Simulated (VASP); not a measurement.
# YTlO2 (R-3m) in VASP: single point with PBEsol

Aim: the single point of YTlO2 with PBEsol.

Everything below comes from runs of VASP 6.6.1. Logs are shortened: lines on timing, memory, paths and dates and some standing lists are left out, and cuts for length are marked.

## Step 1: The cell of the first run

Symmetry: R-3m, No. 166, trigonal system. Conventional cell: a = 3.512 Å, b = 3.512 Å, c = 19.502 Å, α = 90.00°, β = 90.00°, γ = 120.00°. Within 3.1 Å of Y (site symmetry -3m) lie 6 O at 2.32 Å. Tl (site symmetry -3m) has 6 O at 2.94 Å and 6 Tl at 3.51 Å and 6 Y at 3.83 Å within 3.9 Å. Within 3.1 Å of O (site symmetry 3m) lie 3 Y at 2.32 Å and 3 Tl at 2.94 Å and 3 O at 3.03 Å.

## Step 2: Single point, PBEsol

INCAR

```
PREC = Accurate
ENCUT = 600
EDIFF = 1E-6
ISMEAR = 0
SIGMA = 0.05
LREAL = F
LASPH = T
NELM = 120
ALGO = Normal
ISIF = 2
LWAVE = F
LCHARG = T
GGA = PS
LELF = T
LVHAR = T
NBANDS = 26
GGA_COMPAT = F
```

KPOINTS

```
Automatic mesh
0
Gamma
  9 9 9
```

POSCAR

```
YTlO2
1.0
    1.7562310296      1.0139604577      6.5005652869
   -1.7562310296      1.0139604577      6.5005652869
    0.0000000000     -2.0279209154      6.5005652869
Y Tl O
1 1 2
Direct
    0.5000000000      0.5000000000      0.5000000000
    0.0000000000      0.0000000000      0.0000000000
    0.7756830000      0.7756830000      0.7756830000
    0.2243170000      0.2243170000      0.2243170000
```

Potentials or basis: VASP PAW PBE potentials, release 64 (Y_sv, Tl_d, O).

Started as:

```
$ cat potpaw_PBE.64/Y_sv/POTCAR potpaw_PBE.64/Tl_d/POTCAR potpaw_PBE.64/O/POTCAR > POTCAR
$ mpirun -np 1 vasp_std > vasp.out
```

OUTCAR:

```text
PREC = Accurate
   ENCUT = 600
   EDIFF = 1E-6
   ISMEAR = 0
   LREAL = F
   LASPH = T
   NELM = 120
   ISIF = 2
   GGA = PS

 ion  position               nearest neighbor table
   1  0.500  0.500  0.500-   4 2.32   4 2.32   3 2.32   3 2.32   4 2.32   3 2.32   2 3.83   2 3.83
                             2 3.83   2 3.83   2 3.83   2 3.83
   2  0.000  0.000  0.000-   3 2.94   3 2.94   4 2.94   4 2.94   3 2.94   4 2.94   1 3.83   1 3.83
                             1 3.83   1 3.83   1 3.83   1 3.83
   3  0.776  0.776  0.776-   1 2.32   1 2.32   1 2.32   2 2.94   2 2.94   2 2.94
   4  0.224  0.224  0.224-   1 2.32   1 2.32   1 2.32   2 2.94   2 2.94   2 2.94

  LATTYP: Found a trigonal (rhomboedric) cell.
 ALAT       =     6.8095383315
 COS(alpha) =     0.8669674395

  Lattice vectors:

 A1 = (   1.7562310296,   1.0139604577,   6.5005652869)
 A2 = (  -1.7562310296,   1.0139604577,   6.5005652869)
 A3 = (   0.0000000000,  -2.0279209154,   6.5005652869)

Analysis of symmetry for initial positions (statically):
=====================================================================
 Subroutine PRICEL returns:
 Original cell was already a primitive cell.

 Routine SETGRP: Setting up the symmetry group for a
 trigonal (rhombohedral) supercell.

 Subroutine GETGRP returns: Found 12 space group operations
 (whereof 12 operations were pure point group operations)
 out of a pool of 12 trial point group operations.

The static configuration has the point symmetry D_3d.

Analysis of symmetry for dynamics (positions and initial velocities):
=====================================================================
 Subroutine PRICEL returns:
 Original cell was already a primitive cell.

 Routine SETGRP: Setting up the symmetry group for a
 trigonal (rhombohedral) supercell.

 Subroutine GETGRP returns: Found 12 space group operations
 (whereof 12 operations were pure point group operations)
 out of a pool of 12 trial point group operations.

The dynamic configuration has the point symmetry D_3d.

 Subroutine INISYM returns: Found 12 space group operations
 (whereof 12 operations are pure point group operations),
 and found     1 'primitive' translations

----------------------------------------------------------------------------------------

                                     Primitive cell

  volume of cell :      69.4552

  direct lattice vectors                    reciprocal lattice vectors
     1.756231030  1.013960458  6.500565287     0.284700584  0.164371959  0.051277592
    -1.756231030  1.013960458  6.500565287    -0.284700584  0.164371959  0.051277592
     0.000000000 -2.027920915  6.500565287     0.000000000 -0.328743918  0.051277592

  length of vectors
     6.809538332  6.809538332  6.809538332     0.332719033  0.332719033  0.332719033

  position of ions in fractional coordinates (direct lattice)
     0.500000000  0.500000000  0.500000000
     0.000000000  0.000000000  0.000000000
     0.775683000  0.775683000  0.775683000
     0.224317000  0.224317000  0.224317000

  ion indices of the primitive-cell ions
   primitive index   ion index
                 1           1
                 2           2
                 3           3
                 4           4

----------------------------------------------------------------------------------------

 KPOINTS: Automatic mesh

Automatic generation of k-mesh.
 Grid dimensions read from file:
 generate k-points for:    9    9    9

 Generating k-lattice:

  Cartesian coordinates                     Fractional coordinates (reciprocal lattice)
     0.031633398  0.018263551  0.005697510     0.111111111  0.000000000  0.000000000
    -0.031633398  0.018263551  0.005697510     0.000000000  0.111111111  0.000000000
     0.000000000 -0.036527102  0.005697510     0.000000000  0.000000000  0.111111111

  Length of vectors
     0.036968781  0.036968781  0.036968781

  Shift w.r.t. Gamma in fractional coordinates (k-lattice)
     0.000000000  0.000000000  0.000000000

 Subroutine IBZKPT returns following result:
 ===========================================

 Found     85 irreducible k-points:

 Following reciprocal coordinates:
            Coordinates               Weight
  0.000000  0.000000  0.000000      1.000000
  0.111111  0.000000 -0.000000      6.000000
  0.222222  0.000000  0.000000      6.000000
  0.333333 -0.000000 -0.000000      6.000000
  0.444444  0.000000  0.000000      6.000000
  0.111111  0.111111 -0.000000      6.000000
[... 16 lines left out ...]
 -0.333333  0.333333  0.000000      6.000000
  0.444444  0.444444  0.000000      6.000000
 [... further k-points ...]
   k-points           NKPTS =     85   k-points in BZ     NKDIM =     85   number of bands    NBANDS=     26
   number of dos      NEDOS =    301   number of ions     NIONS =      4
   total plane-waves  NPLWV = 157464
   dimension x,y,z NGX =    54 NGY =   54 NGZ =   54
   dimension x,y,z NGXF=   108 NGYF=  108 NGZF=  108
   ions per type =               1   1   2
   NGX,Y,Z   is equivalent  to a cutoff of  13.18, 13.18, 13.18 a.u.
   NGXF,Y,Z  is equivalent  to a cutoff of  26.37, 26.37, 26.37 a.u.
 SYSTEM =  unknown system
   PREC   = accura    normal or accurate (medium, high low for compatibility)
   ISTART =      0    job   : 0-new  1-cont  2-samecut
   ICHARG =      2    charge: 1-file 2-atom 10-const
   ISPIN  =      1    spin polarized calculation?
   LNONCOLLINEAR =      F non collinear calculations
   LSORBIT =      F    spin-orbit coupling
   LASPH  =      T    aspherical Exc in radial PAW
   ENCUT  =  600.0 eV  44.10 Ry    6.64 a.u.  13.60 13.60 13.60*2*pi/ulx,y,z
   NELM   =    120;   NELMIN=  2; NELMDL= -5     # of ELM steps
   EDIFF  = 0.1E-05   stopping-criterion for ELM
   LREAL  =      F    real-space projection
   EDIFFG = 0.1E-04   stopping-criterion for IOM
   NSW    =      0    number of steps for IOM
   IBRION =     -1    ionic relax: 0-MD 1-quasi-New 2-CG
   NFREE  =      0    steps in history (QN), initial steepest desc. (CG)
   ISIF   =      2    stress and relaxation
   ISYM   =      2    0-nonsym 1-usesym 2-fastsym
   POTIM  = 0.5000    time-step for ionic-motion
   TEBEG  =    0.0;   TEEND  =   0.0 temperature during run
   PSTRESS=    0.0 pullay stress
   NELECT =      36.0000    total number of electrons
   NUPDOWN=      -1.0000    fix difference up-down
   EMIN   =  10.00;   EMAX   =-10.00  energy-range for DOS
   EFERMI =   0.00;   METHOD = LEGACY
   ISMEAR =     0;   SIGMA  =   0.05  broadening in eV -4-tet -1-fermi 0-gaus
   EFERMI_NEDOS =   21; number of points for ismear=-14 and -15
   IALGO  =     38    algorithm
   IMIX   =      4    mixing-type and parameters
     AMIX     =   0.40;   BMIX     =  1.00
     AMIX_MAG =   1.60;   BMIX_MAG =  1.00
  volume/ion in A,a.u.               =      17.36       117.18
  Fermi-wavevector in a.u.,A,eV,Ry     =   1.315045  2.485075 23.529149  1.729344
  Thomas-Fermi vector in A             =   2.445255
   LORBIT       =      0    0 simple, 1 ext, 2 COOP (PROOUT), +10 PAW based schemes
   GGA     = PS    functional components
   LHFCALC =     F    Hartree Fock is set to
   AEXX    =    0.0000 exact exchange contribution
   IVDW    =     0    specifies the selected vdW correction
   LEPSILON=     F    determine dielectric tensor
   LRPA    =     F    only Hartree local field effects (RPA)
 non-spin polarized calculation
 Gauss-broadening in eV      SIGMA  =   0.05
  energy-cutoff  :      600.00
  volume of cell :       69.46
 maximum number of plane-waves:      2338
   NGX = 27   NGY = 27   NGZ = 27

 number of electron      36.0000002 magnetization

 Free energy of the ion-electron system (eV)
  ---------------------------------------------------
  ext. energy  EPLUGINS =         0.00000000
  ---------------------------------------------------
  free energy    TOTEN  =       -29.45580636 eV

  energy without entropy =      -29.45580636  energy(sigma->0) =      -29.45580636

 E-fermi :   3.5635     XC(G=0): -10.5876

 val. band max:        3.3379946797   @ k =   0.4444   0.4444   0.4444
 cond. band min:       4.9639504114   @ k =  -0.4444   0.4444   0.0000
 fundamental gap:      1.6259557316
 Fermi energy:         3.5635442302

 k-point     1 :       0.0000    0.0000    0.0000
  band No.  band energies     occupation
      1     -36.8497      2.00000
      2     -17.3798      2.00000
      3     -16.6132      2.00000
      4     -16.6132      2.00000
      5     -12.9232      2.00000
      6     -11.7691      2.00000
[... 18 lines left out ...]
     25      12.4327      0.00000
     26      13.4004      0.00000

 k-point     2 :       0.1111    0.0000   -0.0000
  band No.  band energies     occupation
      1     -36.8410      2.00000
      2     -17.3382      2.00000
      3     -16.7796      2.00000
      4     -16.6325      2.00000
      5     -12.7445      2.00000
      6     -11.8562      2.00000
[... 18 lines left out ...]
     25      12.3744      0.00000
     26      12.6691      0.00000

 k-point     3 :       0.2222    0.0000    0.0000
  band No.  band energies     occupation
      1     -36.8190      2.00000
      2     -17.2557      2.00000
      3     -17.1175      2.00000
      4     -16.6809      2.00000
      5     -12.4093      2.00000
      6     -12.0133      2.00000
[... 18 lines left out ...]
     25      11.9788      0.00000
     26      12.8033      0.00000

 k-point     4 :       0.3333   -0.0000   -0.0000
  band No.  band energies     occupation
      1     -36.7937      2.00000
      2     -17.5254      2.00000
      3     -17.0639      2.00000
      4     -16.7352      2.00000
      5     -12.4728      2.00000
      6     -11.8133      2.00000
[... 18 lines left out ...]
     25      11.6513      0.00000
     26      12.8744      0.00000
[... 496 lines left out ...]
      1     -36.7699      2.00000
      2     -17.5684      2.00000
      3     -17.1181      2.00000
      4     -16.9335      2.00000
      5     -12.2989      2.00000
      6     -11.8216      2.00000
[... 18 lines left out ...]
     25      12.1620      0.00000
     26      12.7583      0.00000

 k-point    23 :      -0.3333    0.3333    0.0000
  band No.  band energies     occupation
      1     -36.7655      2.00000
      2     -17.3815      2.00000
      3     -17.3813      2.00000
      4     -16.9243      2.00000
      5     -12.0401      2.00000
      6     -12.0400      2.00000
[... 18 lines left out ...]
     25      12.2963      0.00000
     26      12.3039      0.00000

 k-point    24 :       0.4444    0.4444    0.0000
  band No.  band energies     occupation
      1     -36.7772      2.00000
      2     -17.7307      2.00000
      3     -16.9661      2.00000
      4     -16.7700      2.00000
      5     -12.6496      2.00000
      6     -11.5723      2.00000
[... 18 lines left out ...]
     25      11.9519      0.00000
     26      12.9693      0.00000

 [... further k-points ...]

------------------------ aborting loop because EDIFF is reached ----------------------------------------

  FORCE on cell =-STRESS in cart. coord.  units (eV):
  Direction    XX          YY          ZZ          XY          YZ          ZX
  --------------------------------------------------------------------------------------
  -------------------------------------------------------------------------------------
  Total       -2.3361519     -2.3361519     -2.0613994      0.0000000      0.0000000      0.0000000
  in kB      -53.8898068    -53.8898068    -47.5518807      0.0000000      0.0000000      0.0000000
  external PRESSURE =     -51.7771648 kB  Pullay stress =       0.0000000 kB

 VOLUME and BASIS-vectors are now :
 -----------------------------------------------------------------------------
  energy-cutoff  :      600.00
  volume of cell :       69.46
      direct lattice vectors                 reciprocal lattice vectors
     1.756231030  1.013960458  6.500565287     0.284700584  0.164371959  0.051277592
    -1.756231030  1.013960458  6.500565287    -0.284700584  0.164371959  0.051277592
     0.000000000 -2.027920915  6.500565287     0.000000000 -0.328743918  0.051277592

 POSITION                                       TOTAL-FORCE (eV/Angst)
 -----------------------------------------------------------------------------------
      0.00000      0.00000      9.75085         0.000000      0.000000     -0.000000
      0.00000      0.00000      0.00000         0.000000      0.000000     -0.000000
      0.00000      0.00000     15.12713         0.000000     -0.000000      0.259958
      0.00000      0.00000      4.37456         0.000000      0.000000     -0.259958
 -----------------------------------------------------------------------------------
    total drift:                               -0.000000     -0.000000      0.000000

  FREE ENERGIE OF THE ION-ELECTRON SYSTEM (eV)
  ---------------------------------------------------
  free  energy   TOTEN  =       -29.4558063634 eV

  energy  without entropy=      -29.4558063634  energy(sigma->0) =      -29.45580636
```

Run time: 9.9 min. Hardware: 1 thread of Intel Xeon Platinum 8488C (Sapphire Rapids), shared host; peak memory 0.55 GiB.

What came out:

```
Free energy            : -29.4558 eV
Pressure               : -5.2 GPa
Largest force          : 0.260 eV/Å
Band gap on the k mesh : 1.63 eV (least direct gap 1.94 eV)
```

Forces on the atoms (eV/Å):
```
Y    0.000  0.000  0.000
Tl   0.000  0.000  0.000
O    0.000  0.000  0.260
O    0.000  0.000 -0.260
```

Stress tensor (GPa, compression positive):
```
-5.39  0.00  0.00
 0.00 -5.39  0.00
 0.00  0.00 -4.76
```

Caveat: the cell stands under tension; the PAW data sets were made with another functional, which shifts forces and pressure a little; spin-orbit coupling is left out, which moves the levels of the heavy elements; an odd mesh through Γ misses points on the zone boundary, where band edges can lie.
